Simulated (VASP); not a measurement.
# TaRu (Cmmm) in VASP: single point with PBEsol

Aim: the single point of TaRu with PBEsol.

Program: VASP 6.6.1. These are calculated values, not measurements. Logs are shortened: lines on timing, memory, paths and dates and some standing lists are left out, and cuts for length are marked.

### 1 The structure

The structure is orthorhombic, space group Cmmm (No. 65). Conventional cell: a = 3.308 Å, b = 4.683 Å, c = 4.162 Å, α = 90.00°, β = 90.00°, γ = 90.00°. Ta (site symmetry mmm) has 4 Ru at 2.66 Å and 4 Ta at 2.87 Å as nearest neighbours. Ru (site symmetry mmm) has 4 Ta at 2.66 Å and 4 Ru at 2.87 Å as nearest neighbours.

The cell comes from a database or a generator and needn't be the stable form of this composition.

### 2 Single point, PBEsol

INCAR

```
SYSTEM = TaRu
PREC = Accurate
ENCUT = 520
EDIFF = 1E-6
ISMEAR = 0
SIGMA = 0.1
LREAL = .False.
LASPH = .True.
NELM = 100
ALGO = Fast
ISIF = 2
LWAVE = .False.
LCHARG = .False.
GGA = PS
NBANDS = 20
```

KPOINTS

```
regular mesh
0
Gamma
  6 6 4
  0 0 0
```

POSCAR

```
TaRu
1.0
    1.6541220000     -2.3416130000      0.0000000000
    1.6541220000      2.3416130000      0.0000000000
    0.0000000000      0.0000000000      4.1624230000
Ta Ru
1 1
Direct
    0.5000000000      0.5000000000      0.5000000000
    0.0000000000      0.0000000000      0.0000000000
```

Potentials or basis: VASP PAW PBE potentials, release 64 (Ta_pv, Ru_pv).

On the command line:

```sh
> cat potpaw_PBE.64/Ta_pv/POTCAR potpaw_PBE.64/Ru_pv/POTCAR > POTCAR
> mpirun -np 1 vasp_std > vasp.out
```

OUTCAR:

```text
SYSTEM = TaRu
   PREC = Accurate
   ENCUT = 520
   EDIFF = 1E-6
   ISMEAR = 0
   LREAL = .False.
   LASPH = .True.
   NELM = 100
   ISIF = 2
   GGA = PS

 ion  position               nearest neighbor table
   1  0.500  0.500  0.500-   2 2.66   2 2.66   2 2.66   2 2.66   2 3.13   2 3.13   2 3.13   2 3.13

   2  0.000  0.000  0.000-   1 2.66   1 2.66   1 2.66   1 2.66   1 3.13   1 3.13   1 3.13   1 3.13

  LATTYP: Found a base centered orthorhombic cell.
 ALAT       =     3.3082440000
 B/A-ratio  =     1.4156229105
 C/A-ratio  =     1.2581970979

  Lattice vectors:

 A1 = (   1.6541220000,  -2.3416130000,   0.0000000000)
 A2 = (   1.6541220000,   2.3416130000,   0.0000000000)
 A3 = (   0.0000000000,   0.0000000000,   4.1624230000)

Analysis of symmetry for initial positions (statically):
=====================================================================
 Subroutine PRICEL returns:
 Original cell was already a primitive cell.

 Routine SETGRP: Setting up the symmetry group for a
 base centered orthorhombic supercell.

 Subroutine GETGRP returns: Found  8 space group operations
 (whereof  8 operations were pure point group operations)
 out of a pool of  8 trial point group operations.

The static configuration has the point symmetry D_2h.

Analysis of symmetry for dynamics (positions and initial velocities):
=====================================================================
 Subroutine PRICEL returns:
 Original cell was already a primitive cell.

 Routine SETGRP: Setting up the symmetry group for a
 base centered orthorhombic supercell.

 Subroutine GETGRP returns: Found  8 space group operations
 (whereof  8 operations were pure point group operations)
 out of a pool of  8 trial point group operations.

The dynamic configuration has the point symmetry D_2h.

 Subroutine INISYM returns: Found  8 space group operations
 (whereof  8 operations are pure point group operations),
 and found     1 'primitive' translations

----------------------------------------------------------------------------------------

                                     Primitive cell

  volume of cell :      32.2447

  direct lattice vectors                    reciprocal lattice vectors
     1.654122000 -2.341613000  0.000000000     0.302275165 -0.213528025  0.000000000
     1.654122000  2.341613000  0.000000000     0.302275165  0.213528025  0.000000000
     0.000000000  0.000000000  4.162423000     0.000000000  0.000000000  0.240244684

  length of vectors
[... 81 lines left out ...]
   NELM   =    100;   NELMIN=  2; NELMDL= -5     # of ELM steps
   EDIFF  = 0.1E-05   stopping-criterion for ELM
   LREAL  =      F    real-space projection
   EDIFFG = 0.1E-04   stopping-criterion for IOM
   NSW    =      0    number of steps for IOM
   IBRION =     -1    ionic relax: 0-MD 1-quasi-New 2-CG
   NFREE  =      0    steps in history (QN), initial steepest desc. (CG)
   ISIF   =      2    stress and relaxation
   ISYM   =      2    0-nonsym 1-usesym 2-fastsym
   POTIM  = 0.5000    time-step for ionic-motion
   TEBEG  =    0.0;   TEEND  =   0.0 temperature during run
   PSTRESS=    0.0 pullay stress
   NELECT =      25.0000    total number of electrons
   NUPDOWN=      -1.0000    fix difference up-down
   EMIN   =  10.00;   EMAX   =-10.00  energy-range for DOS
   EFERMI =   0.00;   METHOD = LEGACY
   ISMEAR =     0;   SIGMA  =   0.10  broadening in eV -4-tet -1-fermi 0-gaus
   EFERMI_NEDOS =   21; number of points for ismear=-14 and -15
   IALGO  =     68    algorithm
   IMIX   =      4    mixing-type and parameters
     AMIX     =   0.40;   BMIX     =  1.00
     AMIX_MAG =   1.60;   BMIX_MAG =  1.00
  volume/ion in A,a.u.               =      16.12       108.80
  Fermi-wavevector in a.u.,A,eV,Ry     =   1.503956  2.842065 30.774807  2.261884
  Thomas-Fermi vector in A             =   2.614999
   LORBIT       =      0    0 simple, 1 ext, 2 COOP (PROOUT), +10 PAW based schemes
   GGA     = PS    functional components
   LHFCALC =     F    Hartree Fock is set to
   AEXX    =    0.0000 exact exchange contribution
   IVDW    =     0    specifies the selected vdW correction
   LEPSILON=     F    determine dielectric tensor
   LRPA    =     F    only Hartree local field effects (RPA)
 non-spin polarized calculation
 RMM-DIIS sequential band-by-band and
 Gauss-broadening in eV      SIGMA  =   0.10
  energy-cutoff  :      520.00
  volume of cell :       32.24
 maximum number of plane-waves:       881
 NGX is ok and might be reduce to    24
   NGX = 11   NGY = 11   NGZ = 15

 number of electron      24.9999997 magnetization

 Free energy of the ion-electron system (eV)
  ---------------------------------------------------
  ext. energy  EPLUGINS =         0.00000000
  ---------------------------------------------------
  free energy    TOTEN  =       -22.90926858 eV

  energy without entropy =      -22.89439115  energy(sigma->0) =      -22.90182987

 E-fermi :   8.5765     XC(G=0): -13.2755

 val. band max:        8.5315609028   @ k =   0.3333   0.1667   0.2500
 cond. band min:       8.5962215039   @ k =   0.5000   0.0000   0.0000
 fundamental gap:      0.0646606011
 Fermi energy:         8.5764588260

 k-point     1 :       0.0000    0.0000    0.0000
  band No.  band energies     occupation
      1     -34.2059      2.00000
      2     -33.9527      2.00000
      3     -33.7959      2.00000
      4     -25.9070      2.00000
      5     -25.4982      2.00000
      6     -25.3679      2.00000
[... 541 lines left out ...]
     19      18.1339      0.00000
     20      18.8579      0.00000

 [... further k-points ...]

------------------------ aborting loop because EDIFF is reached ----------------------------------------

  FORCE on cell =-STRESS in cart. coord.  units (eV):
  Direction    XX          YY          ZZ          XY          YZ          ZX
  --------------------------------------------------------------------------------------
  -------------------------------------------------------------------------------------
  Total       -1.3925777     -1.8287606     -1.8045063     -0.0000000      0.0000000      0.0000000
  in kB      -69.1944317    -90.8674991    -89.6623523     -0.0000000      0.0000000      0.0000000
  external PRESSURE =     -83.2414277 kB  Pullay stress =       0.0000000 kB

 VOLUME and BASIS-vectors are now :
 -----------------------------------------------------------------------------
  energy-cutoff  :      520.00
  volume of cell :       32.24
      direct lattice vectors                 reciprocal lattice vectors
     1.654122000 -2.341613000  0.000000000     0.302275165 -0.213528025  0.000000000
     1.654122000  2.341613000  0.000000000     0.302275165  0.213528025  0.000000000
     0.000000000  0.000000000  4.162423000     0.000000000  0.000000000  0.240244684

 POSITION                                       TOTAL-FORCE (eV/Angst)
 -----------------------------------------------------------------------------------
      1.65412      0.00000      2.08121         0.000000     -0.000000      0.000000
      0.00000      0.00000      0.00000        -0.000000      0.000000      0.000000
 -----------------------------------------------------------------------------------
    total drift:                                0.000000     -0.000000      0.000000

  FREE ENERGIE OF THE ION-ELECTRON SYSTEM (eV)
  ---------------------------------------------------
  free  energy   TOTEN  =       -22.9092685777 eV

  energy  without entropy=      -22.8943911549  energy(sigma->0) =      -22.90182987
```

OSZICAR:

```text
N       E                     dE             d eps       ncg     rms          rms(c)
DAV:   1     0.232166721527E+03    0.23217E+03   -0.14114E+04  1560   0.130E+03
DAV:   2    -0.183420634296E+02   -0.25051E+03   -0.24522E+03  1712   0.399E+02
DAV:   3    -0.241373897168E+02   -0.57953E+01   -0.57115E+01  1840   0.623E+01
DAV:   4    -0.241807793120E+02   -0.43390E-01   -0.43330E-01  1808   0.550E+00
DAV:   5    -0.241815037618E+02   -0.72445E-03   -0.72435E-03  1956   0.611E-01    0.188E+01
RMM:   6    -0.233784328205E+02    0.80307E+00   -0.23294E+00  1598   0.115E+01    0.779E+00
RMM:   7    -0.233442965298E+02    0.34136E-01   -0.95584E-01  1677   0.624E+00    0.694E+00
RMM:   8    -0.229136745215E+02    0.43062E+00   -0.57826E-01  1649   0.543E+00    0.100E+00
RMM:   9    -0.229096236450E+02    0.40509E-02   -0.35074E-02  1780   0.123E+00    0.252E-01
RMM:  10    -0.229092491602E+02    0.37448E-03   -0.30682E-03  1864   0.439E-01    0.100E-01
RMM:  11    -0.229092609581E+02   -0.11798E-04   -0.54097E-04  1941   0.173E-01    0.518E-02
RMM:  12    -0.229092672970E+02   -0.63389E-05   -0.15073E-04  1951   0.903E-02    0.275E-02
RMM:  13    -0.229092671825E+02    0.11454E-06   -0.43771E-05  2051   0.452E-02    0.840E-03
RMM:  14    -0.229092681047E+02   -0.92225E-06   -0.10342E-05  1800   0.204E-02    0.464E-03
RMM:  15    -0.229092685777E+02   -0.47298E-06   -0.16195E-06  1264   0.835E-03
   1 F= -.22909269E+02 E0= -.22901830E+02  d E =-.148774E-01
```

stdout:

```text
POSCAR found type information on POSCAR TaRu
 POSCAR found :  2 types and       2 ions
 scaLAPACK will be used
 -----------------------------------------------------------------------------
|                                                                             |
|                                                                             |
|     You enforced a specific xc type in the INCAR file but a different       |
|     I HOPE YOU KNOW WHAT YOU ARE DOING!                                     |
|                                                                             |
 -----------------------------------------------------------------------------

 LDA part: xc-table for (Slater+PW92), standard interpolation
 POSCAR, INCAR and KPOINTS ok, starting setup
 FFT: planning ... GRIDC
 FFT: planning ... GRID_SOFT
 FFT: planning ... GRID
 WAVECAR not read
 entering main loop
```

Run time: 23 s. Hardware: 1 thread of Intel Xeon Platinum 8375C at 2.90GHz (Ice Lake), shared host; peak memory 0.16 GiB.

What came out:

- Free energy: -22.9093 eV
- Pressure: -8.3 GPa
- Band gap on the k mesh: none (metal or under the smearing width)

Levels at points of the mesh, in eV from the Fermi level:
```tsv
k point	band 11	band 12	band 13	band 14	band 15	band 16
(0.00, 0.00, 0.00)	-1.62	-0.36	-0.35	0.96	2.44	3.49
(0.50, 0.00, 0.00)	-1.91	-1.54	-0.76	0.02	2.81	3.42
(0.50, 0.50, 0.00)	0.50	1.10	1.85	3.04	4.01	5.24
(0.00, 0.00, 0.50)	-1.39	-1.03	-0.72	-0.52	0.04	2.33
(0.50, 0.00, 0.50)	-0.29	0.55	0.88	1.17	2.31	3.62
(0.50, 0.50, 0.50)	-2.08	-1.13	0.12	1.15	1.71	6.38
```

Caveat: the k mesh is coarse (spacing up to 0.39 Å⁻¹), so the values aren't converged; the PAW data sets were made with another functional, which shifts forces and pressure a little.
